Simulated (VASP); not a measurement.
# Mg14SnBi (Amm2) in VASP: electric field gradients with r2SCAN

Aim: the electric field gradients of Mg14SnBi with r2SCAN.

Program: VASP 6.6.1. These are calculated values, not measurements. Logs are shortened: lines on timing, memory, paths and dates and some standing lists are left out, and cuts for length are marked.

### 1 The cell of the first run

It takes space group Amm2 (No. 38, orthorhombic). The conventional cell has a = 10.356 Å, b = 6.712 Å, c = 10.935 Å, α = 90.00°, β = 90.00°, γ = 90.00°. Mg (site symmetry mm2) has 12 Mg at 3.17 to 3.36 Å within 4.2 Å. Mg (site symmetry mm2) has 12 Mg at 3.16 to 3.36 Å within 4.2 Å. Mg (site symmetry m) has 2 Bi at 3.19 to 3.22 Å and 8 Mg at 3.19 to 3.36 Å and 2 Sn at 3.19 to 3.22 Å within 4.2 Å. Mg (site symmetry m) has 12 Mg at 3.14 to 3.36 Å within 4.1 Å. Mg (site symmetry 1) has 10 Mg at 3.14 to 3.39 Å and 1 Sn at 3.23 Å and 1 Bi at 3.25 Å within 4.1 Å. Within 4.2 Å of Mg (site symmetry m) lie 1 Sn at 3.17 Å and 11 Mg at 3.17 to 3.36 Å. Within 4.2 Å of Mg (site symmetry m) lie 11 Mg at 3.16 to 3.36 Å and 1 Bi at 3.20 Å. Sn (site symmetry mm2) has 10 Mg at 3.17 to 3.23 Å and 2 Bi at 3.36 Å within 4.2 Å.

### 2 Electric field gradients, r2SCAN

POSCAR

```
Mg14SnBi
1.0
   10.3556172600      0.0000000000      0.0000000000
    0.0000000000      3.3558299144      5.4677191310
    0.0000000000     -3.3558299144      5.4677191310
Mg Sn Bi
14 1 1
Direct
    0.0000000000      0.1656664800      0.1656664800
    0.0000000000      0.6656368200      0.6656368200
    0.5000000000      0.1661472500      0.6657466400
    0.0000000000      0.1663935800      0.6663582300
    0.5000000000      0.6657466400      0.1661472500
    0.0000000000      0.6663582300      0.1663935800
    0.2473485300      0.3308232300      0.8354078900
    0.7526514700      0.3308232300      0.8354078900
    0.2473485300      0.8354078900      0.3308232300
    0.7526514700      0.8354078900      0.3308232300
    0.2496237200      0.3334593200      0.3334593200
    0.7503762800      0.3334593200      0.3334593200
    0.2468276900      0.8347729200      0.8347729200
    0.7531723100      0.8347729200      0.8347729200
    0.5000000000      0.1673647800      0.1673647800
    0.5000000000      0.6677514900      0.6677514900
```

INCAR.step1

```
  PREC = Accurate
  ENCUT = 520
  ISMEAR = -1
  SIGMA = 0.05
  LREAL = Auto
  LASPH = T
  NELM = 100
  NBANDS = 42
  GGA = PE
  ALGO = Normal
  EDIFF = 1E-4
  LWAVE = T
  LCHARG = F
```

INCAR.step2

```
  PREC = Accurate
  ENCUT = 520
  EDIFF = 1E-8
  ISMEAR = -1
  SIGMA = 0.05
  LREAL = Auto
  LASPH = T
  NELM = 100
  ALGO = Normal
  ISIF = 2
  LWAVE = F
  LCHARG = F
  METAGGA = R2SCAN
  LMIXTAU = T
  LEFG = T
  NBANDS = 42
  ISTART = 1
```

KPOINTS

```
regular mesh
0
Gamma
  4 6 6
```

Potentials or basis: VASP PAW PBE potentials, release 64 (Mg, Sn_d, Bi_d).

Launch:

```console
cat potpaw_PBE.64/Mg/POTCAR potpaw_PBE.64/Sn_d/POTCAR potpaw_PBE.64/Bi_d/POTCAR > POTCAR
cp INCAR.step1 INCAR
mpirun -np 1 vasp_std > vasp.out
cp INCAR.step2 INCAR
mpirun -np 1 vasp_std > vasp.out
```

OUTCAR:

```text
PREC = Accurate
   ENCUT = 520
   EDIFF = 1E-8
   ISMEAR = -1
   LREAL = Auto
   LASPH = T
   NELM = 100
   ISIF = 2
   METAGGA = R2SCAN
   ISTART = 1

 ion  position               nearest neighbor table
   1  0.000  0.166  0.166-  11 3.17  12 3.17   9 3.18  10 3.18   7 3.18   8 3.18   4 3.20   6 3.20
                             6 3.21   4 3.21   2 3.36   2 3.36
   2  0.000  0.666  0.666-  13 3.16  14 3.16   9 3.20  10 3.20   7 3.20   8 3.20   4 3.20   6 3.20
                             4 3.21   6 3.21   1 3.36   1 3.36
   3  0.500  0.166  0.666-  16 3.19   8 3.19   7 3.19  15 3.19  11 3.22  12 3.22  15 3.22  16 3.22
                            13 3.24  14 3.24   5 3.35   5 3.36
   4  0.000  0.166  0.666-   7 3.14   8 3.14  13 3.19  14 3.19   2 3.20   1 3.20  11 3.21  12 3.21
                             1 3.21   2 3.21   6 3.36   6 3.36
   5  0.500  0.666  0.166-  16 3.19  10 3.19   9 3.19  15 3.19  11 3.22  12 3.22  15 3.22  16 3.22
                            13 3.24  14 3.24   3 3.35   3 3.36
   6  0.000  0.666  0.166-   9 3.14  10 3.14  13 3.19  14 3.19   2 3.20   1 3.20  11 3.21  12 3.21
                             1 3.21   2 3.21   4 3.36   4 3.36
   7  0.247  0.331  0.835-   4 3.14  13 3.18   1 3.18   3 3.19   2 3.20  11 3.20  11 3.21  13 3.23
                            15 3.23  16 3.25   9 3.33   9 3.39
   8  0.753  0.331  0.835-   4 3.14  14 3.18   1 3.18   3 3.19   2 3.20  12 3.20  12 3.21  14 3.23
                            15 3.23  16 3.25  10 3.33  10 3.39
   9  0.247  0.835  0.331-   6 3.14  13 3.18   1 3.18   5 3.19   2 3.20  11 3.20  11 3.21  13 3.23
                            15 3.23  16 3.25   7 3.33   7 3.39
  10  0.753  0.835  0.331-   6 3.14  14 3.18   1 3.18   5 3.19   2 3.20  12 3.20  12 3.21  14 3.23
                            15 3.23  16 3.25   8 3.33   8 3.39
  11  0.250  0.333  0.333-  15 3.17   1 3.17   9 3.20   7 3.20   6 3.21   4 3.21   9 3.21   7 3.21
                             3 3.22   5 3.22  13 3.36  13 3.36
  12  0.750  0.333  0.333-  15 3.17   1 3.17  10 3.20   8 3.20   6 3.21   4 3.21  10 3.21   8 3.21
                             3 3.22   5 3.22  14 3.36  14 3.36
  13  0.247  0.835  0.835-   2 3.16   7 3.18   9 3.18   4 3.19   6 3.19  16 3.20   9 3.23   7 3.23
                             3 3.24   5 3.24  11 3.36  11 3.36
  14  0.753  0.835  0.835-   2 3.16   8 3.18  10 3.18   4 3.19   6 3.19  16 3.20  10 3.23   8 3.23
                             3 3.24   5 3.24  12 3.36  12 3.36
  15  0.500  0.167  0.167-  11 3.17  12 3.17   3 3.19   5 3.19   3 3.22   5 3.22   7 3.23   8 3.23
                             9 3.23  10 3.23  16 3.36  16 3.36
  16  0.500  0.668  0.668-   3 3.19   5 3.19  13 3.20  14 3.20   5 3.22   3 3.22   7 3.25   8 3.25
                             9 3.25  10 3.25  15 3.36  15 3.36

  LATTYP: Found a base centered orthorhombic cell.
 ALAT       =     6.7116598288
 B/A-ratio  =     1.6293195038
 C/A-ratio  =     1.5429293981

  Lattice vectors:

 A1 = (   0.0000000000,   3.3558299144,  -5.4677191310)
 A2 = (   0.0000000000,   3.3558299144,   5.4677191310)
 A3 = (  10.3556172600,   0.0000000000,   0.0000000000)

Analysis of symmetry for initial positions (statically):
=====================================================================
 Subroutine PRICEL returns:
 Original cell was already a primitive cell.

 Routine SETGRP: Setting up the symmetry group for a
 base centered orthorhombic supercell.

 Subroutine GETGRP returns: Found  4 space group operations
 (whereof  4 operations were pure point group operations)
 out of a pool of  8 trial point group operations.

The static configuration has the point symmetry C_2v.

Analysis of symmetry for dynamics (positions and initial velocities):
=====================================================================
 Subroutine PRICEL returns:
 Original cell was already a primitive cell.

 Routine SETGRP: Setting up the symmetry group for a
 base centered orthorhombic supercell.

 Subroutine GETGRP returns: Found  4 space group operations
 (whereof  4 operations were pure point group operations)
 out of a pool of  8 trial point group operations.

The dynamic configuration has the point symmetry C_2v.

 Subroutine INISYM returns: Found  4 space group operations
 (whereof  4 operations are pure point group operations),
 and found     1 'primitive' translations

----------------------------------------------------------------------------------------

                                     Primitive cell

  volume of cell :     380.0250

[... 133 lines left out ...]
   IALGO  =     38    algorithm
   IMIX   =      4    mixing-type and parameters
     AMIX     =   0.40;   BMIX     =  1.00
     AMIX_MAG =   1.60;   BMIX_MAG =  1.00
  volume/ion in A,a.u.               =      23.75       160.28
  Fermi-wavevector in a.u.,A,eV,Ry     =   0.869819  1.643720 10.293974  0.756586
  Thomas-Fermi vector in A             =   1.988696
   LORBIT       =      0    0 simple, 1 ext, 2 COOP (PROOUT), +10 PAW based schemes
   METAGGA = R2SCAN    functional components
   LHFCALC =     F    Hartree Fock is set to
   AEXX    =    0.0000 exact exchange contribution
   IVDW    =     0    specifies the selected vdW correction
   LEPSILON=     F    determine dielectric tensor
   LRPA    =     F    only Hartree local field effects (RPA)
 non-spin polarized calculation
  energy-cutoff  :      520.00
  volume of cell :      380.02
 maximum number of plane-waves:     10268
 NGX is ok and might be reduce to    80
   NGX = 39   NGY = 23   NGZ = 23

 number of electron      57.0000001 magnetization

 Free energy of the ion-electron system (eV)
  ---------------------------------------------------
  ext. energy  EPLUGINS =         0.00000000
  ---------------------------------------------------
  free energy    TOTEN  =      -141.49550581 eV

  energy without entropy =     -141.44361189  energy(sigma->0) =     -141.46955885

 E-fermi :   3.5593     XC(G=0):  -9.3751

 val. band max:        3.5562745746   @ k =   0.0000  -0.3333   0.3333
 cond. band min:       3.5793453173   @ k =   0.0000   0.5000   0.3333
 fundamental gap:      0.0230707427
 Fermi energy:         3.5592811628

 k-point     1 :       0.0000    0.0000    0.0000
  band No.  band energies     occupation
      1     -20.0588      2.00000
      2     -20.0483      2.00000
      3     -20.0463      2.00000
      4     -20.0096      2.00000
      5     -20.0042      2.00000
      6     -18.5617      2.00000
[... 1021 lines left out ...]
     39       6.3517      0.00000
     40       6.4018      0.00000

 [... further k-points ...]

 [bands above 40 left out]

------------------------ aborting loop because EDIFF is reached ----------------------------------------

  FORCE on cell =-STRESS in cart. coord.  units (eV):
  Direction    XX          YY          ZZ          XY          YZ          ZX
  --------------------------------------------------------------------------------------
  -------------------------------------------------------------------------------------
  Total       -1.6715702     -4.8004874     -1.4136949      0.0000000      0.0000000      0.0000000
  in kB       -7.0473053    -20.2387548     -5.9601083      0.0000000      0.0000000      0.0000000
  external PRESSURE =     -11.0820562 kB  Pullay stress =       0.0000000 kB

 VOLUME and BASIS-vectors are now :
 -----------------------------------------------------------------------------
  energy-cutoff  :      520.00
  volume of cell :      380.02
      direct lattice vectors                 reciprocal lattice vectors
    10.355617260  0.000000000  0.000000000     0.096565948  0.000000000  0.000000000
     0.000000000  3.355829914  5.467719131     0.000000000  0.148994440  0.091445809
     0.000000000 -3.355829914  5.467719131     0.000000000 -0.148994440  0.091445809

 POSITION                                       TOTAL-FORCE (eV/Angst)
 -----------------------------------------------------------------------------------
      0.00000      0.00000      1.81164         0.000000      0.000000     -0.040655
      0.00000      0.00000      7.27903         0.000000      0.000000     -0.059117
      5.17781     -1.67657      4.54856         0.000000     -0.005059     -0.012735
      0.00000     -1.67780      4.55325         0.000000      0.014270     -0.075894
      5.17781      1.67657      4.54856         0.000000      0.005059     -0.012735
      0.00000      1.67780      4.55325         0.000000     -0.014270     -0.075894
[... 8 lines left out ...]
      5.17781      0.00000      1.83021         0.000000      0.000000      0.002407
      5.17781      0.00000      7.30216         0.000000      0.000000      0.021672
 -----------------------------------------------------------------------------------
    total drift:                                0.000000     -0.000000     -0.020268

  FREE ENERGIE OF THE ION-ELECTRON SYSTEM (eV)
  ---------------------------------------------------
  free  energy   TOTEN  =      -141.4955058121 eV

  energy  without entropy=     -141.4436118882  energy(sigma->0) =     -141.46955885

 Electric field gradients (V/A^2)
---------------------------------------------------------------------
 ion       V_xx      V_yy      V_zz      V_xy      V_xz      V_yz
---------------------------------------------------------------------
   1      -1.235     2.346    -1.111    -0.000     0.000    -0.000
   2      -1.572     2.603    -1.031     0.000    -0.000     0.000
   3      -6.832     3.855     2.977    -0.000    -0.000     1.069
   4       1.138     0.378    -1.516     0.000     0.000    -0.033
   5      -6.832     3.855     2.977     0.000     0.000    -1.069
   6       1.138     0.378    -1.516    -0.000     0.000     0.033
[... 8 lines left out ...]
  15     -50.563   129.333   -78.770     0.000    -0.000     0.000
  16     -88.078   247.500  -159.422     0.000    -0.000    -0.000
---------------------------------------------------------------------

 Electric field gradients after diagonalization (V/A^2)
 (convention: |V_zz| > |V_xx| > |V_yy|)
----------------------------------------------------------------------
 ion       V_xx      V_yy      V_zz     asymmetry (V_yy - V_xx)/ V_zz
----------------------------------------------------------------------
   1      -1.235    -1.111     2.346       0.053
   2      -1.572    -1.031     2.603       0.208
   3       4.572     2.260    -6.832       0.338
   4       1.138     0.379    -1.516       0.501
   5       4.572     2.260    -6.832       0.338
   6       1.138     0.379    -1.516       0.501
[... 8 lines left out ...]
  15     -78.770   -50.563   129.333       0.218
  16    -159.422   -88.078   247.500       0.288
----------------------------------------------------------------------

           NMR quadrupolar parameters

 Cq : quadrupolar parameter    Cq=e*Q*V_zz/h
 eta: asymmetry parameters     (V_yy - V_xx)/ V_zz
 Q  : nuclear electric quadrupole moment in mb (millibarn)
----------------------------------------------------------------------
 ion       Cq(MHz)       eta       Q (mb)
----------------------------------------------------------------------
   1       0.006       0.053       1.000
   2       0.006       0.208       1.000
   3      -0.017       0.338       1.000
   4      -0.004       0.501       1.000
   5      -0.017       0.338       1.000
   6      -0.004       0.501       1.000
[... 8 lines left out ...]
  15       0.313       0.218       1.000
  16       0.598       0.288       1.000
----------------------------------------------------------------------
```

Wall time 30 min (1 thread of AMD EPYC 9R45 (Zen 5), shared host); peak memory 0.7 GiB.

Results:

| Item | Value |
| --- | --- |
| Free energy | -141.4955 eV |
| Pressure | -1.1 GPa |
| Largest force | 0.116 eV/Å |
| Band gap on the k mesh | zero (an odd number of electrons rules out a gap without spin polarisation) |
| Largest electric field gradient by atom | Mg +2.3, +2.6, -6.8, -1.5, -5.0, +2.0, +2.8 (each value once); Sn +129.3; Bi +247.5 V/Å² |

Forces in eV/Å, atoms in the order of the input:
```
Mg   0.000  0.000 -0.041
Mg   0.000  0.000 -0.059
Mg   0.000 -0.005 -0.013
Mg   0.000  0.014 -0.076
Mg   0.000  0.005 -0.013
Mg   0.000 -0.014 -0.076
Mg  -0.027 -0.015 -0.036
Mg   0.027 -0.015 -0.036
Mg  -0.027  0.015 -0.036
Mg   0.027  0.015 -0.036
Mg  -0.020  0.000  0.101
Mg   0.020  0.000  0.101
Mg  -0.063  0.000  0.098
Mg   0.063  0.000  0.098
Sn   0.000  0.000  0.002
Bi   0.000  0.000  0.022
```

Stress tensor (GPa, compression positive):
```
-0.70  0.00  0.00
 0.00 -2.02  0.00
 0.00  0.00 -0.60
```

Electric field gradients, principal values (V/Å²):
```
 atom    least    middle  greatest (by size)
 1 Mg   -1.111    -1.235               2.346
 2 Mg   -1.031    -1.572               2.603
 3 Mg    2.260     4.572              -6.832
 4 Mg    0.379     1.138              -1.516
 5 Mg    2.260     4.572              -6.832
 6 Mg    0.379     1.138              -1.516
 7 Mg    2.073     2.898              -4.971
 8 Mg    2.073     2.898              -4.971
 9 Mg    2.073     2.898              -4.971
10 Mg    2.073     2.898              -4.971
11 Mg   -0.039    -1.927               1.966
12 Mg   -0.039    -1.927               1.966
13 Mg   -0.590    -2.225               2.814
14 Mg   -0.590    -2.225               2.814
15 Sn  -50.563   -78.770             129.333
16 Bi  -88.078  -159.422             247.500
```

Caveat: without QUAD_EFG the Cq values of the log hold for a quadrupole moment of 1 mb, not for the nuclei; the PAW data sets were made with another functional, which shifts forces and pressure a little; spin-orbit coupling is left out, which moves the levels of the heavy elements.

The gap in the log of VASP goes by the Fermi energy; the results here count the filled bands.